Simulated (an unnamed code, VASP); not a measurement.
# W (Tungsten) in two plane-wave programs

Wanted: the spread between two codes on one cell, functional and k mesh. The cell is a member of a volume series, scaled by 1.04 from a relaxed one, so a pressure remains.

Method: plane waves, with VASP 6.6.1 beside it; single point at PBE and band structure at PBE, spin-orbit coupling, in the unnamed code.

**1. The structure**

The structure is cubic, space group Im-3m (No. 229). The conventional cell has a = 3.212 Å, b = 3.212 Å, c = 3.212 Å, α = 90.00°, β = 90.00°, γ = 90.00°. W has 8 W at 2.78 Å nearest.

Structure file:

```
W
1.0
    -1.60617    1.60617    1.60617
     1.60617   -1.60617    1.60617
     1.60617    1.60617   -1.60617
W
1
Direct
  0.00000 0.00000 0.00000
```

**2. VASP: single point, PBE, volume scaled by 1.04**

With cell and atoms fixed, the geometry can't cause a difference; cores, projectors, grids and the points listed under the comparison can.

Lines of VASP's logs that name or quote its potential files are left out.

INCAR

```
SYSTEM = W
PREC = Accurate
ENCUT = 400
EDIFF = 1E-06
NELM = 100
ISMEAR = 1
SIGMA = 0.2
LREAL = .FALSE.
ALGO = Normal
GGA = PE
NBANDS = 9
LORBIT = 11
LWAVE = .FALSE.
LCHARG = .FALSE.
KPAR = 2
ISIF = 2
```

POSCAR

```
W
1.0
   -1.6061685401      1.6061685401      1.6061685401
    1.6061685401     -1.6061685401      1.6061685401
    1.6061685401      1.6061685401     -1.6061685401
W
1
Direct
    0.0000000000      0.0000000000      0.0000000000
```

KPOINTS

```
Automatic mesh
0
Gamma
9 9 9
0 0 0
```

Potentials, in the order of the species: W (PBE family, release 64).

Started as:

```
$ mpirun -np 2 vasp_std
```

Numbers of over 12 decimals in the logs are rounded to 6 here.

Output:

```text
[banner, memory and clock lines left out]
running    2 mpi-ranks, on    1 nodes
 distrk:  each k-point on    1 cores,    2 groups
 distr:  one band on    1 cores,    1 groups

 POSCAR found type information on POSCAR W
 POSCAR found :  1 types and       1 ions
 LDA part: xc-table for (Slater+PW92), standard interpolation
 POSCAR, INCAR and KPOINTS ok, starting setup
 FFT: planning ... GRIDC
 FFT: planning ... GRID_SOFT
 FFT: planning ... GRID
 WAVECAR not read
 entering main loop
       N       E                     dE             d eps       ncg     rms          rms(c)
DAV:   1     0.321397730840E+01    0.32140E+01   -0.24376E+03   630   0.445E+02
DAV:   2    -0.133952215941E+02   -0.16609E+02   -0.15884E+02   705   0.113E+02
DAV:   3    -0.137331746828E+02   -0.33795E+00   -0.33753E+00   710   0.131E+01
DAV:   4    -0.137339269017E+02   -0.75222E-03   -0.75219E-03   768   0.713E-01
DAV:   5    -0.137339282265E+02   -0.13248E-05   -0.13255E-05   715   0.252E-02    0.191E+01
DAV:   6    -0.132096966619E+02    0.52423E+00   -0.41448E-01   687   0.412E+00    0.912E+00
DAV:   7    -0.130096894833E+02    0.20001E+00   -0.49195E-01   726   0.431E+00    0.441E-01
DAV:   8    -0.130085150175E+02    0.11745E-02   -0.25073E-03   663   0.386E-01    0.163E-01
DAV:   9    -0.130081342462E+02    0.38077E-03   -0.40539E-04   703   0.981E-02    0.454E-02
DAV:  10    -0.130081342574E+02   -0.11213E-07   -0.32210E-05   716   0.418E-02    0.243E-02
DAV:  11    -0.130081319568E+02    0.23006E-05   -0.88364E-07   504   0.109E-02    0.630E-03
DAV:  12    -0.130081320176E+02   -0.60779E-07   -0.32856E-08   341   0.188E-03
   1 F= -.13008132E+02 E0= -.13006134E+02  d E =-.599517E-02
```

OUTCAR, selected parts (step 2):

```text
ion  position               nearest neighbor table
   1  0.000  0.000  0.000-

  LATTYP: Found a body centered cubic cell.
 ALAT       =     3.2123370802

 Subroutine GETGRP returns: Found 48 space group operations
 (whereof 48 operations were pure point group operations)

The static configuration has the point symmetry O_h .

 Found     35 irreducible k-points:

   k-points           NKPTS =     35   k-points in BZ     NKDIM =     35   number of bands    NBANDS=      9

   dimension x,y,z NGX =    18 NGY =   18 NGZ =   18
   dimension x,y,z NGXF=    36 NGYF=   36 NGZF=   36

   ENCUT  =  400.0 eV  29.40 Ry    5.42 a.u.   4.54  4.54  4.54*2*pi/ulx,y,z

   NELECT =       6.0000    total number of electrons

 k-points in reciprocal lattice and weights: Automatic mesh
   0.00000000  0.00000000  0.00000000       0.001
   0.11111111  0.00000000  0.00000000       0.016
   0.22222222  0.00000000  0.00000000       0.016
   0.33333333  0.00000000  0.00000000       0.016
   0.44444444  0.00000000  0.00000000       0.016
   0.11111111  0.11111111  0.00000000       0.033
   0.22222222  0.11111111  0.00000000       0.066
   0.33333333  0.11111111  0.00000000       0.066
   0.44444444  0.11111111  0.00000000       0.033
[...]
-0.44444444 -0.44444444  0.33333333       0.011
  -0.44444444  0.44444444  0.44444444       0.008

 average (electrostatic) potential at core
       1 -38.5369

 E-fermi :   7.3852

 k-point     1 :       0.0000    0.0000    0.0000
  band No.  band energies     occupation
      1      -2.0280      2.00000
      2       6.1531      2.00000
      3       6.1531      2.00000
      4       6.1531      2.00000
      5       9.4371     -0.00000
      6       9.4371     -0.00000
      7      22.4129      0.00000
      8      22.4129      0.00000
      9      22.4129      0.00000

 k-point     2 :       0.1111    0.0000    0.0000
  band No.  band energies     occupation
      1      -1.4867      2.00000
      2       5.8361      2.00000
      3       6.0583      2.00000
      4       6.6942      2.00001
      5       9.0196     -0.00000
      6       9.4532     -0.00000
      7      22.8110      0.00000
      8      23.3582      0.00000
      9      23.5563      0.00000

 k-point     3 :       0.2222    0.0000    0.0000
  band No.  band energies     occupation
      1      -0.1073      2.00000
      2       5.1236      2.00000
      3       5.6443      2.00000
      4       8.2419     -0.00000
      5       8.7884     -0.00000
      6       9.5703     -0.00000
      7      22.7031      0.00000
      8      24.0731      0.00000
    ...

  Total       -1.1598581     -1.1598581     -1.1598581      0.0000000     -0.0000000      0.0000000
  in kB     -112.1197448   -112.1197448   -112.1197448      0.0000000     -0.0000000      0.0000000
  external PRESSURE =    -112.1197448 kB  Pullay stress =       0.0000000 kB

  energy-cutoff  :      400.00
  volume of cell :       16.57
      direct lattice vectors                 reciprocal lattice vectors
    -1.606168540  1.606168540  1.606168540     0.000000000  0.311299834  0.311299834
     1.606168540 -1.606168540  1.606168540     0.311299834  0.000000000  0.311299834
     1.606168540  1.606168540 -1.606168540     0.311299834  0.311299834  0.000000000

 POSITION                                       TOTAL-FORCE (eV/Angst)
 -----------------------------------------------------------------------------------
      0.00000      0.00000      0.00000        -0.000000      0.000000     -0.000000
 -----------------------------------------------------------------------------------
    total drift:                                0.000000     -0.000000      0.000000

  FREE ENERGIE OF THE ION-ELECTRON SYSTEM (eV)
  ---------------------------------------------------
  free  energy   TOTEN  =       -13.0081320176 eV

  energy  without entropy=      -13.0021368447  energy(sigma->0) =      -13.00613363

 total charge
# of ion       s       p       d       tot
------------------------------------------
    1        0.655   0.681   4.065   5.401

[... 3 further parts left out ...]
```

The scan keeps the cell's shape and the fractional positions fixed. The data set W keeps the semicore shell frozen, which is cheaper and a little less accurate.

**3. The unnamed code: single point, PBE, volume scaled by 1.04**

The unnamed code runs on its default PAW (the set named soft_2) files.

The same cell, functional, mesh and smearing now go to the unnamed code, which takes its cutoff from its data sets.

input.yaml

```yaml
crystal:
  lattice:
    - [-1.6061685401, 1.6061685401, 1.6061685401]
    - [1.6061685401, -1.6061685401, 1.6061685401]
    - [1.6061685401, 1.6061685401, -1.6061685401]
  atoms:
    - { symbol: W, position: [0.0, 0.0, 0.0] }
hamiltonian:
  xc: pbe
  pseudopotentials: { kind: paw }
kpoints:
  mp_grid: { grid: [9, 9, 9] }
scf:
  occupations: { method: methfessel_paxton, width: 0.2 }
  n_extra_bands: 4
output:
  forces: true
  stress: true
  eigenvalues: true
```

Started as:

```
$ dft run input.yaml --threads 2 --pin off --max-ram 4608MiB --backend cpu --events-out ev --progress --plain --runs-dir out
```

Output:

```text
scf.n_extra_bands = 4 over 7 filled bands (N_el = 14.0): the run solves 11 bands
Engine: dft, aarch64-unknown-linux-gnu
Pseudopotentials: kind: paw
Pseudopotential: W, paw, valence charge 14, recommended cutoff 420 eV (normal), W.paw
Functional definition: PBE
  parameter kappa = 0.804
  parameter beta = 0.066725
  exchange = pbe_x(kappa = kappa, mu = beta*pi^2/3)
  correlation = pbe_c(beta = beta)
Crystal: 1 atoms, lattice volume = 16.574 Å³
Basis set: ecut = 420 eV, 321 PW (Γ), exchange–correlation on 40×40×40 points (8 copies of the dense FFT grid, shifted against one another)
Bands: 11, of which v1, the nominal top of the filled ones, is band 7 counted from 1 (6 counted from 0)
Symmetry: 48 space group operations
Space group: Im-3m (ITA 229), of the structure as read, at distance tolerance 2.5e-5 Å
k-points: 35 of 729
Non-local potential: W, projectors of the file, l = 0: 3, l = 1: 2, l = 2: 2, l = 3: 1
PAW form: soft (Blöchl's): semilocal exchange-correlation on the pseudo side does not see the compensation charge
PAW one-centre angular grid: W, 590 points (default); XC on 64 Gauss nodes
Initial density: superposition of atomic densities (neutral atoms: chi_scale 0, normalization atom), corrected by the library's trained network
Initial wavefunctions: pseudopotential atomic-orbital guess
Functional: x = pbe(κ = 0.804, μ = 0.219515), c = pbe(β = 0.066725)
SCF iter   1: F=—  HF=-10384.824570 eV  |F-HF|=—  |Δ(HF+E_count)|=         —  Δρ=1.40e-3  dr2=9.92e-5  ethr=1.77e-3  ⟨swp⟩=5.0  Hψ=2038  notcnv=0
preconditioner: auto → none  [insulator: Δε(μ)=0.394 eV  Ē_g=8.638 eV  σ=0.200 eV  W_gap=0.60  n_scr=0 (ndim 8)  ℏωp=22.3 eV  f_vac=0.000  D(μ)=1.07/eV (n_scr^D=12)  ε∞_Penn≈7.7]
SCF iter   2: F=—  HF=-10384.824321 eV  |F-HF|=—  |Δ(HF+E_count)|=   2.49e-4  S|Δr|=    0.00e0  Δρ=7.36e-4  dr2=2.60e-5  ethr=7.08e-7  ⟨swp⟩=2.1  Hψ=882  notcnv=0
SCF iter   3: F=—  HF=-10384.824353 eV  |F-HF|=—  |Δ(HF+E_count)|=   3.17e-5  S|Δr|=    0.00e0  Δρ=1.45e-4  dr2=2.54e-6  ethr=1.86e-7  ⟨swp⟩=2.0  Hψ=593  notcnv=0
SCF iter   4: F=—  HF=-10384.824352 eV  |F-HF|=—  |Δ(HF+E_count)|=   1.06e-6  S|Δr|=    0.00e0  Δρ=4.52e-5  dr2=3.66e-7  ethr=1.82e-8  ⟨swp⟩=2.0  Hψ=619  notcnv=0
SCF iter   5: F=-10384.824352 eV  HF=-10384.824352 eV  |F-HF|=1.43e-9  |Δ(HF+E_count)|=   1.60e-7  S|Δr|=    0.00e0  Δρ=9.18e-6  dr2=4.31e-9  ethr=7.14e-10  ⟨swp⟩=5.7  Hψ=1874  notcnv=0
SCF 1 converged in 5 iterations: F = -10384.824352 eV  dr2 = 4.31e-9
  greatest PAW one-centre occupation: 1.000 electrons in one spin orbital (limit 2), on the W atom at site 0 (counted from 0), in its partial waves of l = 0
SCF converged after 5 iterations
Stability not checked: this state was not tested for a lower state beside it, because cold or Methfessel-Paxton smearing, or corrected tetrahedra, fill the levels in a way that the test cannot read (fill_not_monotonic; see scf.lower_state_search)
Free energy (F): -10384.824352 eV
Harris-Foulkes:  -10384.824352 eV  (|F-HF|=1.43e-9)
Internal energy: -10384.818380 eV  (E = F + TS)
E sigma→0 (E₀):  -10384.822859 eV
Entropy (-TS):   -0.005971 eV (-5.971 meV/atom)
Fermi energy:    21.559394 eV
--- Per-component energies (eV) ---
  E_band       = -96.637370
  E_kinetic    = 448.130571
  E_local      = -629.376090  (includes V_loc(G=0)·N_el)
  E_nonlocal   = 0.149863
  E_hartree    = 223.605240
  E_xc         = -266.362079
  E_vxc        = -238.022503  (∫ρ·V_xc dr)
  E_paw        = -8562.266908  (= ΣΔE_a)
  E_vpaw       = -124.729415  (= ΣTr[D̂ρ^β])
  E_aug_tail   = -0.000062  (compensation charges beyond the density's cutoff)
  E_ewald      = -1598.698915
  E_smearing   = -0.005971  (= −TS)
  E_closure    = 0.000000  (closes the sum)
  Σ components = -10384.824352   (vs F -10384.824352, Δ=0.00e0)
--- Forces (eV/Å), atoms counted from 1 ---
  atom   1  W     -0.00000000     0.00000000     0.00000000
  max |Σ_I F_I| component: 1.36e-31 eV/Å
--- Stress (GPa, compression-positive) ---
       -7.831256      -0.000000       0.000000
       -0.000000      -7.831256       0.000000
        0.000000      -0.000000      -7.831256
  P = ⅓ Tr σ = -7.8313 GPa (-78.313 kbar)
--- Band table (eV; the first three rows and the last of 35) ---
  k-point 0: bands = [... 3 lower, -16.3262, 12.1228, 20.3369, 20.3369, 20.3369, 23.6495, 23.6495, 35.9103]
  k-point 1: bands = [... 3 lower, -16.3267, 12.6765, 20.0162, 20.2388, 20.8787, 23.2211, 23.6630, 36.3210]
  k-point 2: bands = [... 3 lower, -16.3281, 14.0720, 19.2978, 19.8182, 22.4283, 22.9886, 23.7776, 36.3347]
  k-point 34: bands = [... 3 lower, -17.0870, 16.1646, 16.2320, 25.2749, 25.2749, 26.0737, 28.4600, 30.7847]
```

Wall time 0.58 s (2 threads of Arm Neoverse N1, shared host); peak memory 0.25 GiB.

The column dr2 measures how far the density is from self-consistency, as an energy; F and HF (Harris–Foulkes) agree once it is small.

The run ends at a pressure of -7.83 GPa.

**4. Side by side**

Known differences besides the potentials themselves: the data sets hold 14 valence electrons in the unnamed code (default PAW (the set named soft_2) files) and 6 in VASP; the cutoff is 420 eV in the unnamed code and 400 eV in VASP; VASP leaves aspherical gradient terms in its spheres out (LASPH is not set), the unnamed code keeps them. Total energies have different zeros and are not compared.

Both answers:

```tsv
quantity	unnamed code	VASP	difference
pressure (GPa)	-7.83	-11.21	+3.38
pressure without the unnamed code's Pulay correction (GPa)	-7.90	-11.21	+3.31
```

The unnamed code's pressure holds a Pulay correction of 0.07 GPa; VASP's holds none.

**5. Further runs**

Further runs change the set-up of one program: the unnamed code's method, potentials or start, or VASP's data sets, cutoff or form of LDA. The table gives the unnamed code less VASP for each quantity, since a change that brings one quantity closer may part another.

```tsv
run	pressure (GPa)	pressure without the unnamed code's Pulay correction (GPa)
as above	3.4	3.3
The unnamed code's larger PAW set (cutoff 880 eV)	3.6	
norm-conserving potentials (cutoff 1007 eV)	3.5	3.4
```

Wall times of the further runs, in the table's order: the unnamed code 1.8 s and the unnamed code 1.2 s, on 2 threads of Arm Neoverse N1, shared host.

[end of part 1 of 2]

[Lines on the potential files, build, host, timing and source positions are cut from VASP's logs without a mark.]

[Logs are printed without paths, hosts, clocks, repeated set-up lines and the standing remarks that a program may print on its own settings, such as how far it seeks lower states.]

[Hosts, paths, dates, database ids (printed as entryN), source tags and the programs' standing remarks are cut or masked in the printed files.]
